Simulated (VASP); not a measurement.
# LiMg3 (Fm-3m) in VASP: notebook

The runs below take LiMg3 through single point, relaxation of cell and atoms, with r2SCAN.

Program: VASP 6.6.1. These are calculated values, not measurements. Logs are shortened: lines on timing, memory, paths and dates and some standing lists are left out, and cuts for length are marked.

### Step 1. The cell of the first run

It takes space group Fm-3m (No. 225, cubic). The conventional cell has a = 7.008 Å, b = 7.008 Å, c = 7.008 Å, α = 90.00°, β = 90.00°, γ = 90.00°. Within 4.0 Å of Li (site symmetry m-3m) lie 14 Mg at 3.03 to 3.50 Å. Within 4.0 Å of Mg (site symmetry m-3m) lie 8 Mg at 3.03 Å and 6 Li at 3.50 Å. Within 4.0 Å of Mg (site symmetry -43m) lie 4 Li at 3.03 Å and 10 Mg at 3.03 to 3.50 Å.

### Step 2. Single point, r2SCAN

The input, POSCAR:

```
LiMg3
1.0
    0.0000000000      3.5038119674      3.5038119674
    3.5038119674      0.0000000000      3.5038119674
    3.5038119674      3.5038119674      0.0000000000
Li Mg
1 3
Direct
    0.5000000000      0.5000000000      0.5000000000
    0.0000000000      0.0000000000      0.0000000000
    0.2500000000      0.2500000000      0.2500000000
    0.7500000000      0.7500000000      0.7500000000
```

The input, INCAR.step1:

```
PREC = Accurate
ENCUT = 830
ISMEAR = 1
SIGMA = 0.02
LREAL = False
LASPH = True
NELM = 120
NBANDS = 12
GGA = PE
ALGO = Normal
EDIFF = 1E-5
LWAVE = True
LCHARG = False
GGA_COMPAT = False
```

The input, INCAR.step2:

```
PREC = Accurate
ENCUT = 830
EDIFF = 1E-6
ISMEAR = 1
SIGMA = 0.02
LREAL = False
LASPH = True
NELM = 120
ALGO = Normal
ISIF = 2
LWAVE = False
LCHARG = False
METAGGA = R2SCAN
LMIXTAU = True
NBANDS = 12
ISTART = 1
GGA_COMPAT = False
```

The input, KPOINTS:

```
Automatic mesh
0
Gamma
  6 6 6
```

Potentials or basis: VASP PAW PBE potentials, release 64 (Li_sv, Mg).

Run with:

```
$ cat potpaw_PBE.64/Li_sv/POTCAR potpaw_PBE.64/Mg/POTCAR > POTCAR
$ cp INCAR.step1 INCAR
$ mpirun -np 1 vasp_std > vasp.out
$ cp INCAR.step2 INCAR
$ mpirun -np 1 vasp_std > vasp.out
```

OUTCAR:

```text
PREC = Accurate
   ENCUT = 830
   EDIFF = 1E-6
   ISMEAR = 1
   LREAL = False
   LASPH = True
   NELM = 120
   ISIF = 2
   METAGGA = R2SCAN
   ISTART = 1

 ion  position               nearest neighbor table
   1  0.500  0.500  0.500-   3 3.03   3 3.03   3 3.03   4 3.03   4 3.03   4 3.03   4 3.03   3 3.03

   2  0.000  0.000  0.000-   4 3.03   4 3.03   4 3.03   3 3.03   3 3.03   3 3.03   4 3.03   3 3.03

   3  0.250  0.250  0.250-   2 3.03   2 3.03   2 3.03   1 3.03   1 3.03   1 3.03   2 3.03   1 3.03
                             4 3.50   4 3.50   4 3.50   4 3.50   4 3.50   4 3.50
   4  0.750  0.750  0.750-   1 3.03   1 3.03   1 3.03   2 3.03   2 3.03   2 3.03   2 3.03   1 3.03
                             3 3.50   3 3.50   3 3.50   3 3.50   3 3.50   3 3.50

  LATTYP: Found a face centered cubic cell.
 ALAT       =     7.0076239348

  Lattice vectors:

 A1 = (   0.0000000000,   3.5038119674,   3.5038119674)
 A2 = (   3.5038119674,   0.0000000000,   3.5038119674)
 A3 = (   3.5038119674,   3.5038119674,   0.0000000000)

Analysis of symmetry for initial positions (statically):
=====================================================================
 Subroutine PRICEL returns:
 Original cell was already a primitive cell.

 Routine SETGRP: Setting up the symmetry group for a
 face centered cubic supercell.

 Subroutine GETGRP returns: Found 48 space group operations
 (whereof 48 operations were pure point group operations)
 out of a pool of 48 trial point group operations.

The static configuration has the point symmetry O_h .

Analysis of symmetry for dynamics (positions and initial velocities):
=====================================================================
 Subroutine PRICEL returns:
 Original cell was already a primitive cell.

 Routine SETGRP: Setting up the symmetry group for a
 face centered cubic supercell.

 Subroutine GETGRP returns: Found 48 space group operations
 (whereof 48 operations were pure point group operations)
 out of a pool of 48 trial point group operations.

The dynamic configuration has the point symmetry O_h .

 Subroutine INISYM returns: Found 48 space group operations
 (whereof 48 operations are pure point group operations),
 and found     1 'primitive' translations

----------------------------------------------------------------------------------------

                                     Primitive cell

  volume of cell :      86.0305

  direct lattice vectors                    reciprocal lattice vectors
     0.000000000  3.503811967  3.503811967    -0.142701722  0.142701722  0.142701722
     3.503811967  0.000000000  3.503811967     0.142701722 -0.142701722  0.142701722
     3.503811967  3.503811967  0.000000000     0.142701722  0.142701722 -0.142701722

  length of vectors
     4.955138404  4.955138404  4.955138404     0.247166632  0.247166632  0.247166632

  position of ions in fractional coordinates (direct lattice)
     0.500000000  0.500000000  0.500000000
     0.000000000  0.000000000  0.000000000
     0.250000000  0.250000000  0.250000000
     0.750000000  0.750000000  0.750000000

  ion indices of the primitive-cell ions
   primitive index   ion index
                 1           1
                 2           2
                 3           3
                 4           4

----------------------------------------------------------------------------------------

 KPOINTS: Automatic mesh

Automatic generation of k-mesh.
 Grid dimensions read from file:
 generate k-points for:    6    6    6

 Generating k-lattice:

  Cartesian coordinates                     Fractional coordinates (reciprocal lattice)
    -0.023783620  0.023783620  0.023783620     0.166666667  0.000000000  0.000000000
     0.023783620 -0.023783620  0.023783620     0.000000000  0.166666667  0.000000000
     0.023783620  0.023783620 -0.023783620     0.000000000  0.000000000  0.166666667

  Length of vectors
     0.041194439  0.041194439  0.041194439

  Shift w.r.t. Gamma in fractional coordinates (k-lattice)
     0.000000000  0.000000000  0.000000000

 Subroutine IBZKPT returns following result:
 ===========================================

 Found     16 irreducible k-points:

 Following reciprocal coordinates:
            Coordinates               Weight
  0.000000  0.000000  0.000000      1.000000
  0.166667  0.000000  0.000000      8.000000
  0.333333  0.000000  0.000000      8.000000
  0.500000  0.000000  0.000000      4.000000
  0.166667  0.166667  0.000000      6.000000
  0.333333  0.166667  0.000000     24.000000
[... 8 lines left out ...]
 -0.333333  0.333333  0.166667     24.000000
 -0.333333  0.500000  0.166667     12.000000
   k-points           NKPTS =     16   k-points in BZ     NKDIM =     16   number of bands    NBANDS=     12
   number of dos      NEDOS =    301   number of ions     NIONS =      4
   total plane-waves  NPLWV = 110592
   dimension x,y,z NGX =    48 NGY =   48 NGZ =   48
   dimension x,y,z NGXF=    96 NGYF=   96 NGZF=   96
   ions per type =               1   3
   NGX,Y,Z   is equivalent  to a cutoff of  16.10, 16.10, 16.10 a.u.
   NGXF,Y,Z  is equivalent  to a cutoff of  32.21, 32.21, 32.21 a.u.
 SYSTEM =  unknown system
   PREC   = accura    normal or accurate (medium, high low for compatibility)
   ISTART =      1    job   : 0-new  1-cont  2-samecut
   ICHARG =      0    charge: 1-file 2-atom 10-const
   ISPIN  =      1    spin polarized calculation?
   LNONCOLLINEAR =      F non collinear calculations
   LSORBIT =      F    spin-orbit coupling
   LASPH  =      T    aspherical Exc in radial PAW
   ENCUT  =  830.0 eV  61.00 Ry    7.81 a.u.  11.64 11.64 11.64*2*pi/ulx,y,z
   NELM   =    120;   NELMIN=  2; NELMDL=  0     # of ELM steps
   EDIFF  = 0.1E-05   stopping-criterion for ELM
   LREAL  =      F    real-space projection
   EDIFFG = 0.1E-04   stopping-criterion for IOM
   NSW    =      0    number of steps for IOM
   IBRION =     -1    ionic relax: 0-MD 1-quasi-New 2-CG
   NFREE  =      0    steps in history (QN), initial steepest desc. (CG)
   ISIF   =      2    stress and relaxation
   ISYM   =      2    0-nonsym 1-usesym 2-fastsym
   POTIM  = 0.5000    time-step for ionic-motion
   TEBEG  =    0.0;   TEEND  =   0.0 temperature during run
   PSTRESS=    0.0 pullay stress
   NELECT =       9.0000    total number of electrons
   NUPDOWN=      -1.0000    fix difference up-down
   EMIN   =  10.00;   EMAX   =-10.00  energy-range for DOS
   EFERMI =   0.00;   METHOD = LEGACY
   ISMEAR =     1;   SIGMA  =   0.02  broadening in eV -4-tet -1-fermi 0-gaus
   EFERMI_NEDOS =   21; number of points for ismear=-14 and -15
   IALGO  =     38    algorithm
   IMIX   =      4    mixing-type and parameters
     AMIX     =   0.40;   BMIX     =  1.00
     AMIX_MAG =   1.60;   BMIX_MAG =  1.00
  volume/ion in A,a.u.               =      21.51       145.14
  Fermi-wavevector in a.u.,A,eV,Ry     =   0.771386  1.457707  8.095953  0.595036
  Thomas-Fermi vector in A             =   1.872793
   LORBIT       =      0    0 simple, 1 ext, 2 COOP (PROOUT), +10 PAW based schemes
   METAGGA = R2SCAN    functional components
   LHFCALC =     F    Hartree Fock is set to
   AEXX    =    0.0000 exact exchange contribution
   IVDW    =     0    specifies the selected vdW correction
   LEPSILON=     F    determine dielectric tensor
   LRPA    =     F    only Hartree local field effects (RPA)
 non-spin polarized calculation
 Methfessel and Paxton  Order N= 1 SIGMA  =   0.02
  energy-cutoff  :      830.00
  volume of cell :       86.03
 maximum number of plane-waves:      4720
 NGX is ok and might be reduce to    48
   NGX = 23   NGY = 23   NGZ = 23

 number of electron       8.9999999 magnetization

 Free energy of the ion-electron system (eV)
  ---------------------------------------------------
  ext. energy  EPLUGINS =         0.00000000
  ---------------------------------------------------
  free energy    TOTEN  =       -14.96280224 eV

  energy without entropy =      -14.96258784  energy(sigma->0) =      -14.96273077

 E-fermi :   2.4063     XC(G=0):  -8.8121

 val. band max:        2.3441487966   @ k =   0.3333   0.3333   0.0000
 cond. band min:       2.4144466153   @ k =   0.3333   0.1667   0.0000
 fundamental gap:      0.0702978187
 Fermi energy:         2.4062761538

 k-point     1 :       0.0000    0.0000    0.0000
  band No.  band energies     occupation
      1     -45.7491      2.00000
      2      -4.5069      2.00000
      3       4.0825      0.00000
      4       4.0825      0.00000
      5       4.0825      0.00000
      6       4.1642      0.00000
      7       4.1642      0.00000
      8       4.1642      0.00000
      9       6.6693      0.00000
     10       7.0992      0.00000
     11       7.0992      0.00000
     12       7.0993      0.00000

 k-point     2 :       0.1667    0.0000    0.0000
  band No.  band energies     occupation
      1     -45.7491      2.00000
      2      -4.2508      2.00000
      3       1.8016      2.00000
      4       3.3607      0.00000
      5       3.3607      0.00000
      6       5.0704      0.00000
      7       5.2999      0.00000
      8       5.2999      0.00000
      9       5.5238      0.00000
     10       5.5238      0.00000
     11       6.7435      0.00000
     12       8.0036      0.00000

 k-point     3 :       0.3333    0.0000    0.0000
  band No.  band energies     occupation
      1     -45.7491      2.00000
      2      -3.4929      2.00000
      3      -0.3681      2.00000
      4       3.1067      0.00000
      5       3.1067      0.00000
      6       4.1397      0.00000
      7       4.1397      0.00000
      8       4.9240      0.00000
      9       6.4350      0.00000
     10       7.1847      0.00000
     11       7.1847      0.00000
     12       9.7223      0.00000

 k-point     4 :       0.5000    0.0000    0.0000
  band No.  band energies     occupation
      1     -45.7491      2.00000
      2      -2.5202      2.00000
      3      -1.8232      2.00000
      4       3.3013      0.00000
      5       3.3013      0.00000
      6       3.4357      0.00000
      7       3.4358      0.00000
      8       4.8150      0.00000
      9       6.3355      0.00000
     10       9.1762      0.00000
     11       9.1763      0.00000
     12       9.8244      0.00000

 k-point     5 :       0.1667    0.1667    0.0000
  band No.  band energies     occupation
      1     -45.7491      2.00000
      2      -4.1651      2.00000
      3       2.4298     -0.07015
      4       2.4298     -0.07015
      5       3.2887      0.00000
      6       3.4610      0.00000
      7       4.1346      0.00000
      8       6.4691      0.00000
      9       6.4691      0.00000
     10       7.4470      0.00000
     11       7.4470      0.00000
     12       7.7115      0.00000
[... 108 lines left out ...]
      1     -45.7490      2.00000
      2      -1.6682      2.00000
      3      -1.2309      2.00000
      4       1.0759      2.00000
      5       1.0759      2.00000
      6       2.0060      2.00000
      7       3.0770      0.00000
      8       9.7857      0.00000
      9       9.7858      0.00000
     10      10.0587      0.00000
     11      10.0587      0.00000
     12      10.2544      0.00000

 k-point    14 :       0.5000    0.3333    0.1667
  band No.  band energies     occupation
      1     -45.7491      2.00000
      2      -2.8189      2.00000
      3       0.0782      2.00000
      4       0.3812      2.00000
      5       1.3794      2.00000
      6       4.3154      0.00000
      7       4.6487      0.00000
      8       5.4723      0.00000
      9       8.3442      0.00000
     10       8.7298      0.00000
     11       8.8185      0.00000
     12       9.3635      0.00000

 k-point    15 :      -0.3333    0.3333    0.1667
  band No.  band energies     occupation
      1     -45.7490      2.00000
      2      -1.8080      2.00000
      3      -1.2660      2.00000
      4       0.2915      2.00000
      5       0.8600      2.00000
      6       4.5733      0.00000
      7       4.8922      0.00000
      8       6.6238      0.00000
      9       6.8235      0.00000
     10       8.4970      0.00000
     11       9.1098      0.00000
     12      10.3926      0.00000

 k-point    16 :      -0.3333    0.5000    0.1667
  band No.  band energies     occupation
      1     -45.7490      2.00000
      2      -1.3142      2.00000
      3      -1.0561      2.00000
      4      -0.2692      2.00000
      5       0.3854      2.00000
      6       4.0040      0.00000
      7       4.4893      0.00000
      8       6.9661      0.00000
      9       7.2104      0.00000
     10      10.1216      0.00000
     11      10.2687      0.00000
     12      11.1214      0.00000

------------------------ aborting loop because EDIFF is reached ----------------------------------------

  FORCE on cell =-STRESS in cart. coord.  units (eV):
  Direction    XX          YY          ZZ          XY          YZ          ZX
  --------------------------------------------------------------------------------------
  -------------------------------------------------------------------------------------
  Total       -0.1138993     -0.1138993     -0.1138993     -0.0000000      0.0000000     -0.0000000
  in kB       -2.1211878     -2.1211878     -2.1211878     -0.0000000      0.0000000     -0.0000000
  external PRESSURE =      -2.1211878 kB  Pullay stress =       0.0000000 kB

 VOLUME and BASIS-vectors are now :
 -----------------------------------------------------------------------------
  energy-cutoff  :      830.00
  volume of cell :       86.03
      direct lattice vectors                 reciprocal lattice vectors
     0.000000000  3.503811967  3.503811967    -0.142701722  0.142701722  0.142701722
     3.503811967  0.000000000  3.503811967     0.142701722 -0.142701722  0.142701722
     3.503811967  3.503811967  0.000000000     0.142701722  0.142701722 -0.142701722

 POSITION                                       TOTAL-FORCE (eV/Angst)
 -----------------------------------------------------------------------------------
      3.50381      3.50381      3.50381        -0.000000      0.000000      0.000000
      0.00000      0.00000      0.00000        -0.000000      0.000000      0.000000
      1.75191      1.75191      1.75191        -0.000000     -0.000000     -0.000000
      5.25572      5.25572      5.25572         0.000000      0.000000      0.000000
 -----------------------------------------------------------------------------------
    total drift:                               -0.000000     -0.000000     -0.000000

  FREE ENERGIE OF THE ION-ELECTRON SYSTEM (eV)
  ---------------------------------------------------
  free  energy   TOTEN  =       -14.9628022394 eV

  energy  without entropy=      -14.9625878435  energy(sigma->0) =      -14.96273077
```

Wall time 3.3 min (1 thread of AMD EPYC 7R43 (Zen 3), shared host); peak memory 0.32 GiB.

Results:

| Quantity | Value |
| --- | --- |
| Free energy | -14.9628 eV |
| Pressure | -0.2 GPa |
| Band gap on the k mesh | zero (an odd number of electrons rules out a gap without spin polarisation) |

Caveat: the PAW data sets were made with another functional, which shifts forces and pressure a little.

### Step 3. Relaxation of cell and atoms, r2SCAN

This run uses another cell than the first one, of 21.14 Å³/atom.

The input, POSCAR:

```
LiMg3
1.0
    0.0000000000      3.4836855000      3.4836855000
    3.4836855000      0.0000000000      3.4836855000
    3.4836855000      3.4836855000      0.0000000000
Li Mg
1 3
Direct
    0.5000000000      0.5000000000      0.5000000000
    0.0000000000      0.0000000000      0.0000000000
    0.2500000000      0.2500000000      0.2500000000
    0.7500000000      0.7500000000      0.7500000000
```

The input, INCAR.step1:

```
SYSTEM = LiMg3
PREC = Accurate ; ENCUT = 830
ISMEAR = 1 ; SIGMA = 0.02
LREAL = .False. ; LASPH = .True.
NELM = 120 ; GGA = PE
ALGO = Normal ; EDIFF = 1E-5
LWAVE = .True. ; LCHARG = .False.
GGA_COMPAT = .False. ; IBRION = 2
ISIF = 3 ; EDIFFG = -0.005
NELMIN = 4 ; NSW = 100
```

The input, INCAR.step2:

```
SYSTEM = LiMg3
PREC = Accurate ; ENCUT = 830
EDIFF = 1E-7 ; ISMEAR = 1
SIGMA = 0.02 ; LREAL = .False.
LASPH = .True. ; NELM = 120
ALGO = Normal ; ISIF = 3
LWAVE = .False. ; LCHARG = .False.
METAGGA = R2SCAN ; LMIXTAU = .True.
IBRION = 2 ; NSW = 80
EDIFFG = -0.03 ; ISTART = 1
GGA_COMPAT = .False. ; NELMIN = 4
```

The input, KPOINTS:

```
regular mesh
0
Gamma
  6 6 6
  0 0 0
```

Potentials or basis: VASP PAW PBE potentials, release 64 (Li_sv, Mg).

Run with:

```
$ cat potpaw_PBE.64/Li_sv/POTCAR potpaw_PBE.64/Mg/POTCAR > POTCAR
$ cp INCAR.step1 INCAR
$ mpirun -np 1 vasp_std > vasp.out
$ cp INCAR.step2 INCAR
$ mpirun -np 1 vasp_std > vasp.out
```

It took 5.6 min on 1 thread of AMD EPYC 7R43 (Zen 3), shared host; peak memory 0.34 GiB.

The run converged. Its results:

| Property | Result |
| --- | --- |
| Free energy | -14.9630 eV |
| Relaxed volume | 21.27 Å³/atom |
| Relaxed cell | a = 4.937 Å, b = 4.937 Å, c = 4.937 Å, α = 60.00°, β = 60.00°, γ = 60.00° |
| Space group after relaxing (to 0.1 Å) | Fm-3m (No. 225) |
| Energy gained by relaxing | 0.2 meV/atom |
| Ionic steps | 2 |
| Pressure after relaxing | 0.1 GPa |
| Band gap on the k mesh | zero (an odd number of electrons rules out a gap without spin polarisation) |

Step by step:
```csv
step,energy change (eV),largest force (eV/Å),pressure (GPa),volume (Å³)
1,0.0000,0.0000,0.33,84.56
2,-0.0007,0.0000,0.12,85.09
```

Final structure:
```xyz
4
Lattice="0.0000 3.4910 3.4910 3.4910 0.0000 3.4910 3.4910 3.4910 0.0000" Properties=species:S:1:pos:R:3 pbc="T T T"
Li    3.4910    3.4910    3.4910
Mg    6.9820    3.4910    3.4910
Mg    1.7455    1.7455    1.7455
Mg    5.2365    5.2365    5.2365
```

Levels at points of the mesh, in eV from the Fermi level:
```tsv
k point	band 2	band 3	band 4	band 5	band 6	band 7
(0.00, 0.00, 0.00)	-6.96	1.68	1.68	1.68	1.77	1.77
(0.50, 0.00, 0.00)	-4.96	-4.26	0.90	0.90	1.03	1.03
(0.50, 0.50, 0.00)	-4.10	-3.66	-1.35	-1.35	-0.39	0.68
```

Caveat: the PAW data sets were made with another functional, which shifts forces and pressure a little.
